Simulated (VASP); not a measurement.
# LaCuSeO (P4/nmm) in VASP: single point with r2SCAN

Aim: the single point of LaCuSeO with r2SCAN.

Program: VASP 6.6.1. These are calculated values, not measurements. Logs are shortened: lines on timing, memory, paths and dates and some standing lists are left out, and cuts for length are marked.

**Measured values to compare with.**

From “Optimizing accuracy and efficacy in data-driven materials discovery for the solar production of hydrogen”, 2021, arxiv:2102.01154, for a bulk crystal of LaCuSeO: band gap 2.82 eV.

How close the calculation comes is told below.

## Step 1: The cell of the first run

It takes space group P4/nmm (No. 129, tetragonal). The conventional cell has a = 4.052 Å, b = 4.052 Å, c = 8.764 Å, α = 90.00°, β = 90.00°, γ = 90.00°. Cu (site symmetry -4m2) has 4 Se at 2.51 Å and 4 Cu at 2.87 Å within 3.3 Å. Within 3.1 Å of La (site symmetry 4mm) lie 4 O at 2.37 Å. Within 3.6 Å of Se (site symmetry 4mm) lie 4 Cu at 2.51 Å and 4 La at 3.32 Å and 4 O at 3.53 Å. Within 3.1 Å of O (site symmetry -4m2) lie 4 La at 2.37 Å and 4 O at 2.87 Å.

## Step 2: Single point, r2SCAN, collinear spin, zero start

Contents of POSCAR:

```
LaCuSeO
1.0
    4.0518187200      0.0000000000      0.0000000000
    0.0000000000      4.0518187200      0.0000000000
    0.0000000000      0.0000000000      8.7644021300
Cu La Se O
2 2 2 2
Direct
    0.2500000000      0.7500000000      0.5000000000
    0.7500000000      0.2500000000      0.5000000000
    0.2500000000      0.2500000000      0.1398000000
    0.7500000000      0.7500000000      0.8602000000
    0.2500000000      0.2500000000      0.6698000000
    0.7500000000      0.7500000000      0.3302000000
    0.2500000000      0.7500000000      0.0000000000
    0.7500000000      0.2500000000      0.0000000000
```

Contents of INCAR.step1:

```
SYSTEM = LaCuSeO
PREC = Accurate ; ENCUT = 520
ISMEAR = -1 ; SIGMA = 0.1
LREAL = .FALSE. ; LASPH = .TRUE.
NELM = 150 ; ISPIN = 2
MAGMOM = 0 0 0 0 0 0 0 0 ; LMAXMIX = 6
NBANDS = 48 ; GGA = PE
ALGO = Normal ; EDIFF = 1E-4
LWAVE = .TRUE. ; LCHARG = .FALSE.
```

Contents of INCAR.step2:

```
SYSTEM = LaCuSeO
PREC = Accurate ; ENCUT = 520
EDIFF = 1E-6 ; ISMEAR = -1
SIGMA = 0.1 ; LREAL = .FALSE.
LASPH = .TRUE. ; NELM = 150
ALGO = Normal ; ISIF = 2
LWAVE = .FALSE. ; LCHARG = .FALSE.
ISPIN = 2 ; MAGMOM = 0 0 0 0 0 0 0 0
LORBIT = 11 ; LMAXMIX = 6
METAGGA = R2SCAN ; LMIXTAU = .TRUE.
NBANDS = 48 ; ISTART = 1
```

Contents of KPOINTS:

```
Automatic mesh
0
Gamma
  5 5 2
  0.5 0.5 0.5
```

Potentials or basis: VASP PAW PBE potentials, release 64 (Cu, La, Se, O).

The run is started by

```sh
$ cat potpaw_PBE.64/Cu/POTCAR potpaw_PBE.64/La/POTCAR potpaw_PBE.64/Se/POTCAR potpaw_PBE.64/O/POTCAR > POTCAR
$ cp INCAR.step1 INCAR
$ mpirun -np 1 vasp_std > vasp.out
$ cp INCAR.step2 INCAR
$ mpirun -np 1 vasp_std > vasp.out
```

OUTCAR:

```text
SYSTEM = LaCuSeO
   PREC = Accurate
   ENCUT = 520
   EDIFF = 1E-6
   ISMEAR = -1
   LREAL = .FALSE.
   LASPH = .TRUE.
   NELM = 150
   ISIF = 2
   ISPIN = 2
   LORBIT = 11
   METAGGA = R2SCAN
   ISTART = 1

 ion  position               nearest neighbor table
   1  0.250  0.750  0.500-   5 2.51   6 2.51   5 2.51   6 2.51
   2  0.750  0.250  0.500-   5 2.51   6 2.51   6 2.51   5 2.51
   3  0.250  0.250  0.140-   7 2.37   8 2.37   7 2.37   8 2.37
   4  0.750  0.750  0.860-   7 2.37   8 2.37   8 2.37   7 2.37
   5  0.250  0.250  0.670-   1 2.51   2 2.51   1 2.51   2 2.51
   6  0.750  0.750  0.330-   1 2.51   2 2.51   2 2.51   1 2.51
   7  0.250  0.750  0.000-   3 2.37   4 2.37   3 2.37   4 2.37
   8  0.750  0.250  0.000-   3 2.37   4 2.37   4 2.37   3 2.37

  LATTYP: Found a simple tetragonal cell.
 ALAT       =     4.0518187200
 C/A-ratio  =     2.1630785422

  Lattice vectors:

 A1 = (   4.0518187200,   0.0000000000,   0.0000000000)
 A2 = (   0.0000000000,   4.0518187200,   0.0000000000)
 A3 = (   0.0000000000,   0.0000000000,   8.7644021300)

Analysis of symmetry for initial positions (statically):
=====================================================================
 Subroutine PRICEL returns:
 Original cell was already a primitive cell.

 Routine SETGRP: Setting up the symmetry group for a
 simple tetragonal supercell.

 Subroutine GETGRP returns: Found 16 space group operations
 (whereof  4 operations were pure point group operations)
 out of a pool of 16 trial point group operations.

The static configuration has the point symmetry C_2h.
 The point group associated with its full space group is D_4h.

Analysis of symmetry for dynamics (positions and initial velocities):
=====================================================================
 Subroutine PRICEL returns:
 Original cell was already a primitive cell.

 Routine SETGRP: Setting up the symmetry group for a
 simple tetragonal supercell.

 Subroutine GETGRP returns: Found 16 space group operations
 (whereof  4 operations were pure point group operations)
 out of a pool of 16 trial point group operations.

The dynamic configuration has the point symmetry C_2h.
 The point group associated with its full space group is D_4h.

Analysis of structural, dynamic, and magnetic symmetry:
=====================================================================
 Subroutine PRICEL returns:
 Original cell was already a primitive cell.

 Routine SETGRP: Setting up the symmetry group for a
 simple tetragonal supercell.

 Subroutine GETGRP returns: Found 16 space group operations
 (whereof  4 operations were pure point group operations)
 out of a pool of 16 trial point group operations.

The overall configuration has the point symmetry C_2h.
 The point group associated with its full space group is D_4h.

 Subroutine INISYM returns: Found 16 space group operations
 (whereof  4 operations are pure point group operations),
 and found     1 'primitive' translations

----------------------------------------------------------------------------------------

                                     Primitive cell

  volume of cell :     143.8872

  direct lattice vectors                    reciprocal lattice vectors
     4.051818720  0.000000000  0.000000000     0.246802749  0.000000000  0.000000000
     0.000000000  4.051818720  0.000000000     0.000000000  0.246802749  0.000000000
     0.000000000  0.000000000  8.764402130     0.000000000  0.000000000  0.114097914

  length of vectors
     4.051818720  4.051818720  8.764402130     0.246802749  0.246802749  0.114097914

  position of ions in fractional coordinates (direct lattice)
     0.250000000  0.750000000  0.500000000
     0.750000000  0.250000000  0.500000000
     0.250000000  0.250000000  0.139800000
     0.750000000  0.750000000  0.860200000
     0.250000000  0.250000000  0.669800000
     0.750000000  0.750000000  0.330200000
     0.250000000  0.750000000  0.000000000
     0.750000000  0.250000000  0.000000000

  ion indices of the primitive-cell ions
   primitive index   ion index
                 1           1
                 2           2
                 3           3
                 4           4
                 5           5
                 6           6
                 7           7
                 8           8

----------------------------------------------------------------------------------------

 KPOINTS: Automatic mesh

Automatic generation of k-mesh.
 Grid dimensions read from file:
 generate k-points for:    5    5    2

 Generating k-lattice:

  Cartesian coordinates                     Fractional coordinates (reciprocal lattice)
     0.049360550  0.000000000  0.000000000     0.200000000  0.000000000  0.000000000
     0.000000000  0.049360550  0.000000000     0.000000000  0.200000000  0.000000000
     0.000000000  0.000000000  0.057048957     0.000000000  0.000000000  0.500000000

  Length of vectors
     0.049360550  0.049360550  0.057048957

  Shift w.r.t. Gamma in fractional coordinates (k-lattice)
     0.500000000  0.500000000  0.500000000

 Subroutine IBZKPT returns following result:
 ===========================================

 Found      6 irreducible k-points:

 Following reciprocal coordinates:
            Coordinates               Weight
  0.100000  0.100000  0.250000      8.000000
  0.300000  0.100000  0.250000     16.000000
  0.500000  0.100000  0.250000      8.000000
  0.300000  0.300000  0.250000      8.000000
  0.500000  0.300000  0.250000      8.000000
  0.500000  0.500000  0.250000      2.000000
   k-points           NKPTS =      6   k-points in BZ     NKDIM =      6   number of bands    NBANDS=     48
   number of dos      NEDOS =    301   number of ions     NIONS =      8
   total plane-waves  NPLWV =  63000
   dimension x,y,z NGX =    30 NGY =   30 NGZ =   70
   dimension x,y,z NGXF=    60 NGYF=   60 NGZF=  140
   ions per type =               2   2   2   2
   NGX,Y,Z   is equivalent  to a cutoff of  12.31, 12.31, 13.28 a.u.
   NGXF,Y,Z  is equivalent  to a cutoff of  24.62, 24.62, 26.56 a.u.
 SYSTEM =  LaCuSeO
   PREC   = accura    normal or accurate (medium, high low for compatibility)
   ISTART =      1    job   : 0-new  1-cont  2-samecut
   ICHARG =      0    charge: 1-file 2-atom 10-const
   ISPIN  =      2    spin polarized calculation?
   LNONCOLLINEAR =      F non collinear calculations
   LSORBIT =      F    spin-orbit coupling
   LASPH  =      T    aspherical Exc in radial PAW
   ENCUT  =  520.0 eV  38.22 Ry    6.18 a.u.   7.53  7.53 16.30*2*pi/ulx,y,z
   NELM   =    150;   NELMIN=  2; NELMDL=  0     # of ELM steps
   EDIFF  = 0.1E-05   stopping-criterion for ELM
   LREAL  =      F    real-space projection
   EDIFFG = 0.1E-04   stopping-criterion for IOM
   NSW    =      0    number of steps for IOM
   IBRION =     -1    ionic relax: 0-MD 1-quasi-New 2-CG
   NFREE  =      0    steps in history (QN), initial steepest desc. (CG)
   ISIF   =      2    stress and relaxation
   ISYM   =      2    0-nonsym 1-usesym 2-fastsym
   POTIM  = 0.5000    time-step for ionic-motion
   TEBEG  =    0.0;   TEEND  =   0.0 temperature during run
   PSTRESS=    0.0 pullay stress
   NELECT =      68.0000    total number of electrons
   NUPDOWN=      -1.0000    fix difference up-down
   EMIN   =  10.00;   EMAX   =-10.00  energy-range for DOS
   EFERMI =   0.00;   METHOD = LEGACY
   ISMEAR =    -1;   SIGMA  =   0.10  broadening in eV -4-tet -1-fermi 0-gaus
   EFERMI_NEDOS =   21; number of points for ismear=-14 and -15
   IALGO  =     38    algorithm
   IMIX   =      4    mixing-type and parameters
     AMIX     =   0.40;   BMIX     =  1.00
     AMIX_MAG =   1.60;   BMIX_MAG =  1.00
  volume/ion in A,a.u.               =      17.99       121.37
  Fermi-wavevector in a.u.,A,eV,Ry     =   1.275177  2.409735 22.124102  1.626076
  Thomas-Fermi vector in A             =   2.407903
   LORBIT       =     11    0 simple, 1 ext, 2 COOP (PROOUT), +10 PAW based schemes
   METAGGA = R2SCAN    functional components
   LHFCALC =     F    Hartree Fock is set to
   AEXX    =    0.0000 exact exchange contribution
   IVDW    =     0    specifies the selected vdW correction
   LEPSILON=     F    determine dielectric tensor
   LRPA    =     F    only Hartree local field effects (RPA)
 spin polarized calculation
  energy-cutoff  :      520.00
  volume of cell :      143.89
 maximum number of plane-waves:      3888
   NGX = 15   NGY = 15   NGZ = 33

 number of electron      67.9999968 magnetization      -0.0000000

 number of electron      67.9999968 magnetization       0.0000000

 Free energy of the ion-electron system (eV)
  ---------------------------------------------------
  ext. energy  EPLUGINS =         0.00000000
  ---------------------------------------------------
  free energy    TOTEN  =      -139.69789799 eV

  energy without entropy =     -139.69789346  energy(sigma->0) =     -139.69789572

 E-fermi :   8.0389     XC(G=0): -11.1973

 val. band max:        6.7777771760   @ k =   0.1000   0.1000   0.2500
 cond. band min:       9.3409874859   @ k =   0.1000   0.1000   0.2500
 fundamental gap:      2.5632103099
 Fermi energy:         8.0388570579

 spin component 1

 k-point     1 :       0.1000    0.1000    0.2500
  band No.  band energies     occupation
      1     -26.0706      1.00000
      2     -25.8572      1.00000
      3     -13.2644      1.00000
      4     -12.2641      1.00000
      5      -9.6362      1.00000
      6      -9.1968      1.00000
[... 38 lines left out ...]
     45      10.5884      0.00000
     46      10.7286      0.00000
[... 203 lines left out ...]
      5      -9.4728      1.00000
      6      -9.4728      1.00000
[... 38 lines left out ...]
     45      10.8232      0.00000
     46      10.8233      0.00000
 Fermi energy:         8.0388570579

 spin component 2

 k-point     1 :       0.1000    0.1000    0.2500
  band No.  band energies     occupation
      1     -26.0706      1.00000
      2     -25.8572      1.00000
      3     -13.2644      1.00000
      4     -12.2641      1.00000
      5      -9.6362      1.00000
      6      -9.1968      1.00000
[... 38 lines left out ...]
     45      10.5884      0.00000
     46      10.7286      0.00000
[... 203 lines left out ...]
      5      -9.4727      1.00000
      6      -9.4727      1.00000
[... 38 lines left out ...]
     45      10.8232      0.00000
     46      10.8232      0.00000
 [bands above 46 left out]

------------------------ aborting loop because EDIFF is reached ----------------------------------------

  FORCE on cell =-STRESS in cart. coord.  units (eV):
  Direction    XX          YY          ZZ          XY          YZ          ZX
  --------------------------------------------------------------------------------------
  -------------------------------------------------------------------------------------
  Total        0.4737240      0.4737240      0.6744513      0.0000000      0.0000000      0.0000000
  in kB        5.2748930      5.2748930      7.5099815      0.0000000      0.0000000      0.0000000
  external PRESSURE =       6.0199225 kB  Pullay stress =       0.0000000 kB

 VOLUME and BASIS-vectors are now :
 -----------------------------------------------------------------------------
  energy-cutoff  :      520.00
  volume of cell :      143.89
      direct lattice vectors                 reciprocal lattice vectors
     4.051818720  0.000000000  0.000000000     0.246802749  0.000000000  0.000000000
     0.000000000  4.051818720  0.000000000     0.000000000  0.246802749  0.000000000
     0.000000000  0.000000000  8.764402130     0.000000000  0.000000000  0.114097914

 POSITION                                       TOTAL-FORCE (eV/Angst)
 -----------------------------------------------------------------------------------
      1.01295      3.03886      4.38220        -0.000000      0.000000     -0.000000
      3.03886      1.01295      4.38220         0.000000     -0.000000      0.000000
      1.01295      1.01295      1.22526         0.000000     -0.000000      0.112893
      3.03886      3.03886      7.53914        -0.000000     -0.000000     -0.112893
      1.01295      1.01295      5.87040         0.000000      0.000000     -0.171408
      3.03886      3.03886      2.89401        -0.000000     -0.000000      0.171408
      1.01295      3.03886      0.00000        -0.000000      0.000000     -0.000000
      3.03886      1.01295      0.00000         0.000000     -0.000000      0.000000
 -----------------------------------------------------------------------------------
    total drift:                                0.000000     -0.000000      0.000000

  FREE ENERGIE OF THE ION-ELECTRON SYSTEM (eV)
  ---------------------------------------------------
  free  energy   TOTEN  =      -139.6978979909 eV

  energy  without entropy=     -139.6978934564  energy(sigma->0) =     -139.69789572

 total charge

# of ion       s       p       d       f       tot
--------------------------------------------------
    1        0.329   0.320   9.315   0.000   9.964
    2        0.329   0.320   9.315   0.000   9.964
    3        1.994   5.704   0.630   0.228   8.556
    4        1.994   5.704   0.630   0.228   8.556
    5        1.426   2.466   0.045   0.000   3.937
    6        1.426   2.466   0.045   0.000   3.937
    7        1.574   3.501   0.000   0.000   5.075
    8        1.574   3.501   0.000   0.000   5.075
--------------------------------------------------
tot         10.647  23.983  19.980   0.456  55.065

 magnetization (x)

# of ion       s       p       d       f       tot
--------------------------------------------------
    1       -0.000  -0.000   0.000   0.000   0.000
    2       -0.000  -0.000   0.000   0.000   0.000
    3        0.000   0.000   0.000   0.000   0.000
    4        0.000   0.000   0.000   0.000   0.000
    5       -0.000  -0.000  -0.000   0.000  -0.000
    6       -0.000  -0.000  -0.000   0.000  -0.000
    7        0.000  -0.000   0.000   0.000   0.000
    8        0.000  -0.000   0.000   0.000   0.000
--------------------------------------------------
tot          0.000  -0.000   0.000   0.000   0.000
```

Wall time 13 min (1 thread of Intel Xeon 8259CL, shared host); peak memory 0.37 GiB.

What came out:

| Quantity | Value |
| --- | --- |
| Free energy | -139.6979 eV |
| Pressure | 0.6 GPa |
| Largest force | 0.171 eV/Å |
| Band gap on the k mesh | 2.56 eV |
| Net moment | 0.00 μB per cell |
| Valence electrons inside the program's atomic spheres | Cu 9.96; La 8.56; Se 3.94; O 5.08 |

Forces in eV/Å, atoms in the order of the input:
```
Cu   0.000  0.000  0.000
Cu   0.000  0.000  0.000
La   0.000  0.000  0.113
La   0.000  0.000 -0.113
Se   0.000  0.000 -0.171
Se   0.000  0.000  0.171
O    0.000  0.000  0.000
O    0.000  0.000  0.000
```

Stress tensor (GPa, compression positive):
```
0.53 0.00 0.00
0.00 0.53 0.00
0.00 0.00 0.75
```

Caveat: the PAW data sets were made with another functional, which shifts forces and pressure a little; spin-orbit coupling is left out, which moves the levels of the heavy elements; a shifted mesh leaves out Γ, where band edges can lie.

## Step 3: How close it comes

Step 2. Measured gap of LaCuSeO: 2.82 eV (quoted in “Optimizing accuracy and efficacy in data-driven materials discovery for the solar production of hydrogen”, 2021, arxiv:2102.01154). This calculation gives 2.56 eV (-0.26 eV). Spin-orbit coupling on La, Se is left out. The value is that of r2SCAN on a finite k mesh, which can miss the band edges, without temperature or zero-point motion.
